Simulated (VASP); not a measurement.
# K2CuAuCl6 (Fm-3m) in VASP: a series of runs, part 2 of 2

VASP 6.6.1. Earlier steps stand in the parts before.

### Step 3. Single point, r2SCAN

File POSCAR:

```
K2CuAuCl6
1.0
    0.0000000000      4.9888540000      4.9888540000
    4.9888540000      0.0000000000      4.9888540000
    4.9888540000      4.9888540000      0.0000000000
K Cu Au Cl
2 1 1 6
Direct
    0.7500000000      0.7500000000      0.7500000000
    0.2500000000      0.2500000000      0.2500000000
    0.5000000000      0.5000000000      0.5000000000
    0.0000000000      0.0000000000      0.0000000000
    0.7428190000      0.2571810000      0.2571810000
    0.2571810000      0.2571810000      0.7428190000
    0.2571810000      0.7428190000      0.7428190000
    0.2571810000      0.7428190000      0.2571810000
    0.7428190000      0.2571810000      0.7428190000
    0.7428190000      0.7428190000      0.2571810000
```

File INCAR.step1:

```
PREC     = Accurate       # precision mode
ENCUT    = 520            # plane-wave cutoff, eV
ISMEAR   = 1              # smearing method
SIGMA    = 0.15           # smearing width, eV
LREAL    = False          # projectors in reciprocal space
LASPH    = True           # aspherical terms in the spheres
NELM     = 100            # most SCF steps
NBANDS   = 52             # bands
GGA      = PE             # functional
ALGO     = Normal         # electronic algorithm
EDIFF    = 1E-4           # SCF threshold, eV
LWAVE    = True           # write WAVECAR
LCHARG   = False          # write CHGCAR
```

File INCAR.step2:

```
PREC     = Accurate       # precision mode
ENCUT    = 520            # plane-wave cutoff, eV
EDIFF    = 1E-6           # SCF threshold, eV
ISMEAR   = 1              # smearing method
SIGMA    = 0.15           # smearing width, eV
LREAL    = False          # projectors in reciprocal space
LASPH    = True           # aspherical terms in the spheres
NELM     = 100            # most SCF steps
ALGO     = Normal         # electronic algorithm
ISIF     = 2              # what is computed and relaxed
LWAVE    = False          # write WAVECAR
LCHARG   = False          # write CHGCAR
METAGGA  = R2SCAN         # meta-GGA
LMIXTAU  = True         
NBANDS   = 52             # bands
ISTART   = 1
```

File KPOINTS:

```
regular mesh
0
Gamma
  4 4 4
```

Potentials or basis: VASP PAW PBE potentials, release 64 (K_sv, Cu, Au, Cl).

On the command line:

```bash
> cat potpaw_PBE.64/K_sv/POTCAR potpaw_PBE.64/Cu/POTCAR potpaw_PBE.64/Au/POTCAR potpaw_PBE.64/Cl/POTCAR > POTCAR
> cp INCAR.step1 INCAR
> mpirun -np 1 vasp_std > vasp.out
> cp INCAR.step2 INCAR
> mpirun -np 1 vasp_std > vasp.out
```

OUTCAR:

```text
PREC = Accurate
   ENCUT = 520
   EDIFF = 1E-6
   ISMEAR = 1
   LREAL = False
   LASPH = True
   NELM = 100
   ISIF = 2
   METAGGA = R2SCAN
   ISTART = 1

 ion  position               nearest neighbor table
   1  0.750  0.750  0.750-
   2  0.250  0.250  0.250-
   3  0.500  0.500  0.500-   5 2.42   6 2.42   7 2.42   8 2.42   9 2.42  10 2.42
   4  0.000  0.000  0.000-   5 2.57   6 2.57   7 2.57   8 2.57   9 2.57  10 2.57
   5  0.743  0.257  0.257-   3 2.42   4 2.57
   6  0.257  0.257  0.743-   3 2.42   4 2.57
   7  0.257  0.743  0.743-   3 2.42   4 2.57
   8  0.257  0.743  0.257-   3 2.42   4 2.57
   9  0.743  0.257  0.743-   3 2.42   4 2.57
  10  0.743  0.743  0.257-   3 2.42   4 2.57

  LATTYP: Found a face centered cubic cell.
 ALAT       =     9.9777080000

  Lattice vectors:

 A1 = (   0.0000000000,   4.9888540000,   4.9888540000)
 A2 = (   4.9888540000,   0.0000000000,   4.9888540000)
 A3 = (   4.9888540000,   4.9888540000,   0.0000000000)

[... 181 lines left out ...]

 k-point     1 :       0.0000    0.0000    0.0000
  band No.  band energies     occupation
      1     -29.0322      2.00000
      2     -29.0303      2.00000
      3     -14.4872      2.00000
      4     -13.7990      2.00000
      5     -13.7990      2.00000
      6     -13.7990      2.00000
[... 429 lines left out ...]
     51       9.8055      0.00000
     52       9.8073      0.00000

------------------------ aborting loop because EDIFF is reached ----------------------------------------

  FORCE on cell =-STRESS in cart. coord.  units (eV):
  Direction    XX          YY          ZZ          XY          YZ          ZX
  --------------------------------------------------------------------------------------
  -------------------------------------------------------------------------------------
  Total       -2.3052719     -2.3052719     -2.3052719      0.0000000      0.0000000      0.0000000
  in kB      -14.8730611    -14.8730611    -14.8730611      0.0000000      0.0000000      0.0000000
  external PRESSURE =     -14.8730611 kB  Pullay stress =       0.0000000 kB

 VOLUME and BASIS-vectors are now :
 -----------------------------------------------------------------------------
  energy-cutoff  :      520.00
  volume of cell :      248.33
      direct lattice vectors                 reciprocal lattice vectors
     0.000000000  4.988854000  4.988854000    -0.100223418  0.100223418  0.100223418
     4.988854000  0.000000000  4.988854000     0.100223418 -0.100223418  0.100223418
     4.988854000  4.988854000  0.000000000     0.100223418  0.100223418 -0.100223418

 POSITION                                       TOTAL-FORCE (eV/Angst)
 -----------------------------------------------------------------------------------
      7.48328      7.48328      7.48328        -0.000000     -0.000000     -0.000000
      2.49443      2.49443      2.49443        -0.000000      0.000000     -0.000000
      4.98885      4.98885      4.98885         0.000000      0.000000     -0.000000
      0.00000      0.00000      0.00000         0.000000      0.000000     -0.000000
      2.56608      4.98885      4.98885        -0.028950      0.000000     -0.000000
      4.98885      4.98885      2.56608         0.000000      0.000000     -0.028950
      7.41163      4.98885      4.98885         0.028950      0.000000     -0.000000
      4.98885      2.56608      4.98885         0.000000     -0.028950     -0.000000
      4.98885      7.41163      4.98885         0.000000      0.028950     -0.000000
      4.98885      4.98885      7.41163         0.000000      0.000000      0.028950
 -----------------------------------------------------------------------------------
    total drift:                                0.000000      0.000000      0.000000

  FREE ENERGIE OF THE ION-ELECTRON SYSTEM (eV)
  ---------------------------------------------------
  free  energy   TOTEN  =      -121.9263053843 eV

  energy  without entropy=     -121.9235714268  energy(sigma->0) =     -121.92539407
```

OUTCAR.step1:

```text
PREC = Accurate
   ENCUT = 520
   ISMEAR = 1
   LREAL = False
   LASPH = True
[... 674 lines left out ...]
      7.41163      4.98885      4.98885         0.042698      0.000000      0.000000
      4.98885      2.56608      4.98885         0.000000     -0.042698      0.000000
      4.98885      7.41163      4.98885         0.000000      0.042698      0.000000
      4.98885      4.98885      7.41163         0.000000      0.000000      0.042698
 -----------------------------------------------------------------------------------
    total drift:                                0.000000      0.000000      0.000000

  FREE ENERGIE OF THE ION-ELECTRON SYSTEM (eV)
  ---------------------------------------------------
  free  energy   TOTEN  =       -30.1975176010 eV

  energy  without entropy=      -30.1941942397  energy(sigma->0) =      -30.19640981
```

OSZICAR.step1:

```text
N       E                     dE             d eps       ncg     rms          rms(c)
DAV:   1     0.796341182150E+03    0.79634E+03   -0.35459E+04   832   0.150E+03
DAV:   2     0.829309379060E+02   -0.71341E+03   -0.67065E+03   912   0.380E+02
DAV:   3    -0.275813277901E+02   -0.11051E+03   -0.10641E+03  1132   0.148E+02
DAV:   4    -0.339404810708E+02   -0.63592E+01   -0.63187E+01  1256   0.382E+01
DAV:   5    -0.342910332946E+02   -0.35055E+00   -0.35024E+00  1296   0.709E+00    0.199E+01
DAV:   6    -0.362026893990E+02   -0.19117E+01   -0.59901E+01  1012   0.912E+01    0.156E+01
DAV:   7    -0.303425926070E+02    0.58601E+01   -0.16364E+01  1140   0.476E+01    0.104E+01
DAV:   8    -0.301906745028E+02    0.15192E+00   -0.27053E+00  1288   0.300E+01    0.636E+00
DAV:   9    -0.302477952799E+02   -0.57121E-01   -0.74767E-01  1324   0.169E+01    0.207E+00
DAV:  10    -0.301952518786E+02    0.52543E-01   -0.21138E-01  1200   0.127E+01    0.558E-01
DAV:  11    -0.302042762986E+02   -0.90244E-02   -0.46213E-02  1312   0.502E+00    0.872E-01
DAV:  12    -0.301975921220E+02    0.66842E-02   -0.30120E-02  1272   0.482E+00    0.158E-01
DAV:  13    -0.301974829090E+02    0.10921E-03   -0.36408E-03  1208   0.977E-01    0.806E-02
DAV:  14    -0.301975176010E+02   -0.34692E-04   -0.43761E-04  1024   0.878E-02
   1 F= -.30197518E+02 E0= -.30196410E+02  d E =-.332336E-02
```

Run time: 7.4 min. Hardware: 1 thread of AMD EPYC 9R45 (Zen 5), shared host; peak memory 0.47 GiB.

Results:

- Free energy: -121.9263 eV
- Pressure: -1.5 GPa
- Largest force: 0.029 eV/Å
- Band gap on the k mesh: none (metal or under the smearing width)

Forces on the atoms (eV/Å):
```
K    0.000  0.000  0.000
K    0.000  0.000  0.000
Cu   0.000  0.000  0.000
Au   0.000  0.000  0.000
Cl  -0.029  0.000  0.000
Cl   0.000  0.000 -0.029
Cl   0.029  0.000  0.000
Cl   0.000 -0.029  0.000
Cl   0.000  0.029  0.000
Cl   0.000  0.000  0.029
```

Levels at points of the mesh, in eV from the Fermi level:
| k point | band 37 | band 38 | band 39 | band 40 | band 41 | band 42 | band 43 | band 44 | band 45 | band 46 |
| --- | --- | --- | --- | --- | --- | --- | --- | --- | --- | --- |
| (0.00, 0.00, 0.00) | -1.71 | -1.42 | -1.42 | -1.42 | 0.83 | 0.83 | 1.73 | 4.81 | 6.11 | 6.37 |
| (0.50, 0.00, 0.00) | -1.79 | -1.77 | -0.70 | -0.70 | -0.45 | -0.45 | 3.66 | 5.19 | 6.37 | 6.49 |
| (0.50, 0.50, 0.00) | -1.62 | -1.53 | -1.53 | -1.44 | -1.31 | 0.83 | 4.52 | 6.77 | 6.93 | 7.42 |

Caveat: the PAW data sets were made with another functional, which shifts forces and pressure a little; the run has no spin polarisation; semilocal functionals often make such compounds metallic where correlation or magnetic order opens a gap, which also shifts bond lengths. With open d or f shells a metallic result of r2SCAN can be an artefact of self-interaction; +U or a hybrid may open a gap.
